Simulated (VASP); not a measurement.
**Lattice of LaGePt, functional by functional**

Aim: relax LaGePt at several levels of theory and compare the cells. The starting structure is a computed structure from the Materials Project. The first relaxation on each setting starts from this cell expanded by 3 % in volume.

Program: VASP 6.6.1. Level of theory: Kohn-Sham DFT with plane waves and PAW; PBEsol, LDA, PBE and PBEsol + D3(BJ). Results are calculated unless marked as measured.

## Step 1: The starting structure

Symmetry: I4_1md, No. 109, tetragonal system. The conventional cell has a = 4.279 Å, b = 4.279 Å, c = 15.083 Å, α = 90.00°, β = 90.00°, γ = 90.00°. Nearest to Pt lie 3 Ge at 2.49 to 2.50 Å and 6 La at 3.28 to 3.29 Å. Nearest to La lie 6 Ge at 3.26 to 3.33 Å and 6 Pt at 3.28 to 3.29 Å. Nearest to Ge lie 3 Pt at 2.49 to 2.50 Å and 6 La at 3.26 to 3.33 Å. Farther neighbours are not listed.

## Step 2: Relaxation with PBEsol

PBEsol restores the gradient expansion of exchange and is tuned for the cells of solids. This run starts from the cell of an earlier relaxation, which isn't shown; the restart sets up the plane waves anew.

The input, INCAR:

```
SYSTEM = LaGePt
PREC = Accurate
ENCUT = 450
EDIFF = 1E-06
NELM = 100
ISMEAR = 1
SIGMA = 0.15
LREAL = .FALSE.
ALGO = Normal
GGA = PS
NBANDS = 43
LASPH = .TRUE.
LORBIT = 11
LWAVE = .FALSE.
LCHARG = .FALSE.
KPAR = 8
IBRION = 2
NSW = 50
ISIF = 3
EDIFFG = -0.006
```

The input, POSCAR:

```
LaGePt
1.0
   -2.1193265347      2.1193265347      7.4785692098
    2.1193265347     -2.1193265347      7.4785692098
    2.1193265347      2.1193265347     -7.4785692098
Pt La Ge
2 2 2
Direct
    0.0850733510      0.0850733510      0.0000000000
    0.8350733510      0.3350733510      0.5000000000
    0.4995610841      0.4995610841      0.0000000000
    0.2495610841      0.7495610841      0.5000000000
    0.9193645648      0.9193645648      0.0000000000
    0.6693645648      0.1693645648      0.5000000000
```

The input, KPOINTS:

```
Automatic mesh
0
Gamma
10 10 10
0 0 0
```

PAW data sets: Pt, La and Ge_d (PBE family, release 64).

Run with:

```console
> mpirun -np 8 vasp_std
```

The program printed:

```text
[banner, memory and clock lines left out]
running    8 mpi-ranks, on    1 nodes
 distrk:  each k-point on    1 cores,    8 groups
 distr:  one band on    1 cores,    1 groups

 POSCAR found type information on POSCAR PtLaGe
 POSCAR found :  3 types and       6 ions
|                                                                             |
|           W    W    AA    RRRRR   N    N  II  N    N   GGGG   !!!           |
|           W    W   A  A   R    R  NN   N  II  NN   N  G    G  !!!           |
|           W    W  A    A  R    R  N N  N  II  N N  N  G       !!!           |
|           W WW W  AAAAAA  RRRRR   N  N N  II  N  N N  G  GGG   !            |
|           WW  WW  A    A  R   R   N   NN  II  N   NN  G    G                |
|           W    W  A    A  R    R  N    N  II  N    N   GGGG   !!!           |
|                                                                             |
|     For optimal performance we recommend to set                             |
|       NCORE = 2 up to number-of-cores-per-socket                            |
|     NCORE specifies how many cores store one orbital (NPAR=cpu/NCORE).      |
|     This setting can greatly improve the performance of VASP for DFT.       |
|     The default, NCORE=1 might be grossly inefficient on modern             |
|     multi-core architectures or massively parallel machines. Do your        |
|     Unfortunately you need to use the default for GW and RPA                |
|     calculations (for HF NCORE is supported but not extensively tested      |
|     yet).                                                                   |
|                                                                             |

|                                                                             |
|               ----> ADVICE to this user running VASP <----                  |
|                                                                             |
|     You enforced a specific xc type in the INCAR file but a different       |
|     [... a line on the potential file left out ...]
|     I HOPE YOU KNOW WHAT YOU ARE DOING!                                     |
|                                                                             |

 LDA part: xc-table for (Slater+PW92), standard interpolation
 POSCAR, INCAR and KPOINTS ok, starting setup
 FFT: planning ... GRIDC
 FFT: planning ... GRID_SOFT
 FFT: planning ... GRID
 WAVECAR not read
 entering main loop
       N       E                     dE             d eps       ncg     rms          rms(c)
DAV:   1     0.744325903938E+03    0.74433E+03   -0.26305E+04  9569   0.299E+03
DAV:   2     0.163752934810E+03   -0.58057E+03   -0.55346E+03 10324   0.656E+02
DAV:   3    -0.425163130847E+01   -0.16800E+03   -0.16314E+03 12124   0.256E+02
DAV:   4    -0.383791097523E+02   -0.34127E+02   -0.33064E+02 15254   0.906E+01
DAV:   5    -0.425480128838E+02   -0.41689E+01   -0.40676E+01 16224   0.326E+01    0.138E+01
DAV:   6    -0.416152996306E+02    0.93271E+00   -0.26562E+01 14768   0.225E+01    0.590E+00
DAV:   7    -0.410835087141E+02    0.53179E+00   -0.48517E+00 15408   0.132E+01    0.316E+00
DAV:   8    -0.410814527177E+02    0.20560E-02   -0.98397E-01 15616   0.489E+00    0.149E+00
DAV:   9    -0.410380641861E+02    0.43389E-01   -0.27992E-01 15456   0.297E+00    0.284E-01
DAV:  10    -0.410389736322E+02   -0.90945E-03   -0.20146E-02 16368   0.814E-01    0.116E-01
DAV:  11    -0.410390854538E+02   -0.11182E-03   -0.14150E-03 16368   0.237E-01    0.675E-02
DAV:  12    -0.410390572880E+02    0.28166E-04   -0.50677E-04 16056   0.130E-01    0.189E-02
DAV:  13    -0.410390643658E+02   -0.70779E-05   -0.62793E-05 15896   0.534E-02    0.812E-03
DAV:  14    -0.410390677008E+02   -0.33350E-05   -0.20375E-05 15176   0.233E-02    0.556E-03
DAV:  15    -0.410390695770E+02   -0.18762E-05   -0.21387E-05 13768   0.213E-02    0.442E-03
DAV:  16    -0.410390689849E+02    0.59211E-06   -0.32493E-06 10424   0.155E-02
   1 F= -.41039069E+02 E0= -.41038072E+02  d E =-.410391E+02
 curvature:   0.00 expect dE= 0.000E+00 dE for cont linesearch  0.000E+00
 trial: gam= 0.00000 g(F)=  0.499E-05 g(S)=  0.441E-04 ort = 0.000E+00 (trialstep = 0.100E+01)
 search vector abs. value=  0.491E-04
 bond charge predicted
       N       E                     dE             d eps       ncg     rms          rms(c)
DAV:   1    -0.410396947793E+02   -0.62520E-03   -0.14007E-02 13584   0.109E+00    0.155E-01
DAV:   2    -0.410391587378E+02    0.53604E-03   -0.23483E-03 13936   0.451E-01    0.651E-02
DAV:   3    -0.410390732243E+02    0.85513E-04   -0.30484E-04 15024   0.176E-01    0.303E-02
DAV:   4    -0.410390509729E+02    0.22251E-04   -0.70853E-05 15056   0.638E-02    0.101E-02
DAV:   5    -0.410390509738E+02   -0.90222E-09   -0.21320E-05 15128   0.389E-02    0.716E-03
DAV:   6    -0.410390511263E+02   -0.15249E-06   -0.52019E-06  9664   0.145E-02
   2 F= -.41039051E+02 E0= -.41038051E+02  d E =0.178586E-04
 trial-energy change:    0.000018  1 .order   -0.000002   -0.000049    0.000046
 step:   0.2722(harm=  0.5188)  dis= 0.00005  next Energy=   -41.039075 (dE=-0.629E-05)
 bond charge predicted
       N       E                     dE             d eps       ncg     rms          rms(c)
DAV:   1    -0.410394199623E+02   -0.36899E-03   -0.75489E-03 13560   0.796E-01    0.113E-01
DAV:   2    -0.410391371162E+02    0.28285E-03   -0.12411E-03 13624   0.327E-01    0.473E-02
DAV:   3    -0.410390911136E+02    0.46003E-04   -0.16580E-04 14888   0.131E-01    0.220E-02
DAV:   4    -0.410390773640E+02    0.13750E-04   -0.38110E-05 15040   0.465E-02    0.720E-03
DAV:   5    -0.410390756486E+02    0.17154E-05   -0.12175E-05 12936   0.283E-02    0.559E-03
DAV:   6    -0.410390744702E+02    0.11784E-05   -0.32648E-06  9336   0.137E-02    0.123E-03
DAV:   7    -0.410390745785E+02   -0.10826E-06   -0.40305E-07  6848   0.900E-03
   3 F= -.41039075E+02 E0= -.41038077E+02  d E =-.559359E-05
 curvature:  -0.19 expect dE=-0.130E-05 dE for cont linesearch -0.104E-07
 trial: gam= 0.10554 g(F)=  0.509E-05 g(S)=  0.173E-05 ort = 0.163E-05 (trialstep = 0.854E+00)
 search vector abs. value=  0.771E-05
 reached required accuracy - stopping structural energy minimisation
```

Wall time 6.2 min (8 MPI ranks of Intel Xeon Platinum 8124M at 3.00GHz (Skylake/Cascade Lake), shared host); peak memory 6.6 GiB.

The logs omit lines about the potential files and the build; timing stands in the text.

OUTCAR, selected parts (step 2):

```text
ion  position               nearest neighbor table
   1  0.085  0.085  0.000-   6 2.47   6 2.47   5 2.48   4 3.25   4 3.25   3 3.26   3 3.26   3 3.26
                             3 3.26
   2  0.835  0.335  0.500-   5 2.47   5 2.47   6 2.48   3 3.25   3 3.25   4 3.26   4 3.26   4 3.26
                             4 3.26
   3  0.500  0.500  0.000-   5 3.23   5 3.23   5 3.23   5 3.23   2 3.25   2 3.25   1 3.26   1 3.26
                             1 3.26   1 3.26
   4  0.250  0.750  0.500-   6 3.23   6 3.23   6 3.23   6 3.23   1 3.25   1 3.25   2 3.26   2 3.26
                             2 3.26   2 3.26
   5  0.919  0.919  0.000-   2 2.47   2 2.47   1 2.48   3 3.23   3 3.23   3 3.23   3 3.23
   6  0.669  0.169  0.500-   1 2.47   1 2.47   2 2.48   4 3.23   4 3.23   4 3.23   4 3.23

  LATTYP: Found a body centered tetragonal cell.
 ALAT       =     4.2386530694
 C/A-ratio  =     3.5287479713

 Subroutine GETGRP returns: Found  8 space group operations
 (whereof  4 operations were pure point group operations)

The static configuration has the point symmetry C_2v.
 The point group associated with its full space group is C_4v.

 Found    102 irreducible k-points:

   k-points           NKPTS =    102   k-points in BZ     NKDIM =    102   number of bands    NBANDS=     43

   dimension x,y,z NGX =    56 NGY =   56 NGZ =   56
   dimension x,y,z NGXF=   112 NGYF=  112 NGZF=  112

   ENCUT  =  450.0 eV  33.07 Ry    5.75 a.u.  13.94 13.94 13.94*2*pi/ulx,y,z

   NELECT =      70.0000    total number of electrons

 k-points in reciprocal lattice and weights: Automatic mesh
   0.00000000  0.00000000  0.00000000       0.001
   0.10000000  0.00000000 -0.00000000       0.008
   0.20000000  0.00000000 -0.00000000       0.008
   0.30000000  0.00000000  0.00000000       0.008
   0.40000000  0.00000000 -0.00000000       0.008
   0.50000000  0.00000000  0.00000000       0.004
   0.10000000  0.10000000 -0.00000000       0.008
   0.20000000  0.10000000 -0.00000000       0.016
   0.30000000  0.10000000 -0.00000000       0.016
[...]
-0.40000000 -0.40000000  0.40000000       0.002
   0.50000000  0.50000000  0.50000000       0.001

 average (electrostatic) potential at core
       1 -65.3712       2 -65.3712       3 -95.2775       4 -95.2775       5 -69.8153
       6 -69.8153

 E-fermi :   8.5153

 k-point     1 :       0.0000    0.0000    0.0000
  band No.  band energies     occupation
    ...
     29       5.1419      2.00000
     30       5.3273      2.00000
     31       5.6282      2.00000
     32       8.1833      2.00757
     33       8.1833      2.00757
     34       8.7381     -0.05659
     35       8.9004     -0.00170
     36       8.9115     -0.00120
     37       8.9115     -0.00120
     38       9.2653     -0.00000
    ...

 k-point     2 :       0.1000    0.0000   -0.0000
  band No.  band energies     occupation
    ...
     30       5.3244      2.00000
     31       5.6179      2.00000
     32       7.7737      2.00000
     33       8.1823      2.00738
     34       8.5086      1.07536
     35       8.7951     -0.02406
     36       8.8503     -0.00700
     37       9.2824     -0.00000
     38       9.4264     -0.00000
     39      10.5827     -0.00000
    ...

 k-point     3 :       0.2000    0.0000   -0.0000
  band No.  band energies     occupation
    ...
     30       5.4494      2.00000
     31       5.6691      2.00000
     32       7.0819      2.00000
     33       8.0461      2.00009
     34       8.1359      2.00203
     35       8.7771     -0.03319
     36       8.7993     -0.02220
     37       9.5608     -0.00000
     38       9.7169     -0.00000
     39      10.4498     -0.00000
    ...

  Total        0.0097739      0.0097739     -0.0048621      0.0000000      0.0000000      0.0000000
  in kB        0.1165797      0.1165797     -0.0579931      0.0000000      0.0000000      0.0000000
  external PRESSURE =       0.0583887 kB  Pullay stress =       0.0000000 kB

  energy-cutoff  :      450.00
  volume of cell :      134.32
      direct lattice vectors                 reciprocal lattice vectors
    -2.119162974  2.119162974  7.477672452     0.000000000  0.235942212  0.066865726
     2.119162974 -2.119162974  7.477672452     0.235942212  0.000000000  0.066865726
     2.119162974  2.119162974 -7.477672452     0.235942212  0.235942212  0.000000000

 POSITION                                       TOTAL-FORCE (eV/Angst)
 -----------------------------------------------------------------------------------
      0.00000      0.00000      1.27232        -0.000000     -0.000000      0.002008
     -0.00000      2.11916      5.01116        -0.000000     -0.000000      0.002008
      0.00000      0.00000      7.47103         0.000000     -0.000000     -0.005836
      2.11916      0.00000      3.73220        -0.000000      0.000000     -0.005836
      0.00000      0.00000     13.74947        -0.000000     -0.000000      0.003828
      0.00000      2.11916      2.53296         0.000000      0.000000      0.003828
 -----------------------------------------------------------------------------------
    total drift:                                0.000002      0.000002      0.000960

  FREE ENERGIE OF THE ION-ELECTRON SYSTEM (eV)
  ---------------------------------------------------
  free  energy   TOTEN  =       -41.0390745785 eV

  energy  without entropy=      -41.0360806009  energy(sigma->0) =      -41.03807659

 reached required accuracy - stopping structural energy minimisation

 total charge
# of ion       s       p       d       f       tot
--------------------------------------------------
    1        0.765   0.557   8.130   0.000   9.452
    2        0.765   0.557   8.130   0.000   9.452
    3        2.040   5.634   0.682   0.145   8.501
    4        2.040   5.634   0.682   0.145   8.501
    5        1.122   1.282  10.059   0.000  12.463
    6        1.122   1.282  10.059   0.000  12.463
--------------------------------------------------
tot          7.853  14.945  37.742   0.290  60.830

[... 3 further parts left out ...]
```

The PAW data sets were made with PBE, which is usual practice but a small mismatch for other functionals. The run keeps the 8 symmetry operations of its start, so it cannot find a distortion of lower symmetry.

With PBEsol the relaxed cell holds 22.387 Å³ an atom, -2.74 % against the starting cell, with a = 4.238 Å and c = 14.955 Å.

## Step 3: Relaxation with LDA

LDA, the lowest rung, knows the local density alone. This run starts from the cell of an earlier relaxation, which isn't shown; the restart sets up the plane waves anew.

INCAR: that of step 2 with these lines changed.

```diff
@@ -9,3 +9,3 @@
 ALGO = Normal
-GGA = PS
+GGA = CA
 NBANDS = 43
```

The input, POSCAR:

```
LaGePt
1.0
   -2.1039154127      2.1039154127      7.4333219979
    2.1039154127     -2.1039154127      7.4333219979
    2.1039154127      2.1039154127     -7.4333219979
Pt La Ge
2 2 2
Direct
    0.0850060361      0.0850060361      0.0000000000
    0.8350060361      0.3350060361      0.5000000000
    0.4995675362      0.4995675362      0.0000000000
    0.2495675362      0.7495675362      0.5000000000
    0.9194254277      0.9194254277      0.0000000000
    0.6694254277      0.1694254277      0.5000000000
```

KPOINTS is that of step 2.

Potentials, in the order of the species: Pt, La and Ge_d (LDA family, release 64).

Run with:

```console
> mpirun -np 8 vasp_std
```

The program printed:

```text
[banner, memory and clock lines left out]
running    8 mpi-ranks, on    1 nodes
[...]
[... a notice as in an earlier step ...]

 LDA part: xc-table for (Slater(with rela. corr.)+CA(PZ))
 , standard interpolation
 POSCAR, INCAR and KPOINTS ok, starting setup
[...]
entering main loop
       N       E                     dE             d eps       ncg     rms          rms(c)
DAV:   1     0.736011153236E+03    0.73601E+03   -0.26421E+04  9555   0.299E+03
DAV:   2     0.159654991507E+03   -0.57636E+03   -0.54816E+03 10356   0.655E+02
DAV:   3    -0.643976624030E+01   -0.16609E+03   -0.16117E+03 11988   0.256E+02
DAV:   4    -0.403441980364E+02   -0.33904E+02   -0.32887E+02 15303   0.903E+01
[...]
DAV:  12    -0.431033414773E+02    0.22207E-04   -0.35333E-04 16752   0.112E-01    0.184E-02
DAV:  13    -0.431033444196E+02   -0.29422E-05   -0.44521E-05 14992   0.438E-02    0.450E-03
DAV:  14    -0.431033442308E+02    0.18872E-06   -0.37308E-06 10296   0.152E-02
   1 F= -.43103344E+02 E0= -.43102277E+02  d E =-.431033E+02
[...]
reached required accuracy - stopping structural energy minimisation
```

Wall time 2.9 min (8 MPI ranks); peak memory 5.6 GiB; 23 min of CPU time.

Parts of OUTCAR (step 3):

```text
  Total        0.0157116      0.0157116      0.0085360      0.0000000      0.0000000      0.0000000
  in kB        0.1912634      0.1912634      0.1039116      0.0000000      0.0000000      0.0000000
  external PRESSURE =       0.1621462 kB  Pullay stress =       0.0000000 kB

 POSITION                                       TOTAL-FORCE (eV/Angst)
 -----------------------------------------------------------------------------------
      0.00000      0.00000      1.26375         0.000000      0.000000     -0.001092
      0.00000      2.10392      4.98042         0.000000      0.000000     -0.001092
      0.00000      0.00000      7.42689        -0.000000      0.000000     -0.002073
      2.10392      0.00000      3.71023         0.000000     -0.000000     -0.002073
      0.00000      0.00000     13.66877        -0.000000      0.000000      0.003165
      0.00000      2.10392      2.51879         0.000000     -0.000000      0.003165
 -----------------------------------------------------------------------------------
    total drift:                                0.000002      0.000002     -0.001145

  FREE ENERGIE OF THE ION-ELECTRON SYSTEM (eV)
  ---------------------------------------------------
  free  energy   TOTEN  =       -43.1033442308 eV

  energy  without entropy=      -43.1001426507  energy(sigma->0) =      -43.10227704

[... 2 parts as in an earlier step ...]

[... 2 further parts left out ...]
[key lines of the parts left out:]
E-fermi :   8.6971
```

With LDA the relaxed cell holds 21.936 Å³ an atom, -4.70 % against the starting cell, with a = 4.208 Å and c = 14.867 Å. That is -2.02 % from PBEsol.

(Continued in part 2 of 2.)

[Lines on the potential files, build, host, timing and source positions are cut from VASP's logs without a mark.]

[Logs are printed without paths, hosts, clocks, repeated set-up lines and the standing remarks that a program may print on its own settings, such as how far it seeks lower states.]

[Hosts, paths, dates, database ids (printed as entryN), source tags and the programs' standing remarks are cut or masked in the printed files.]
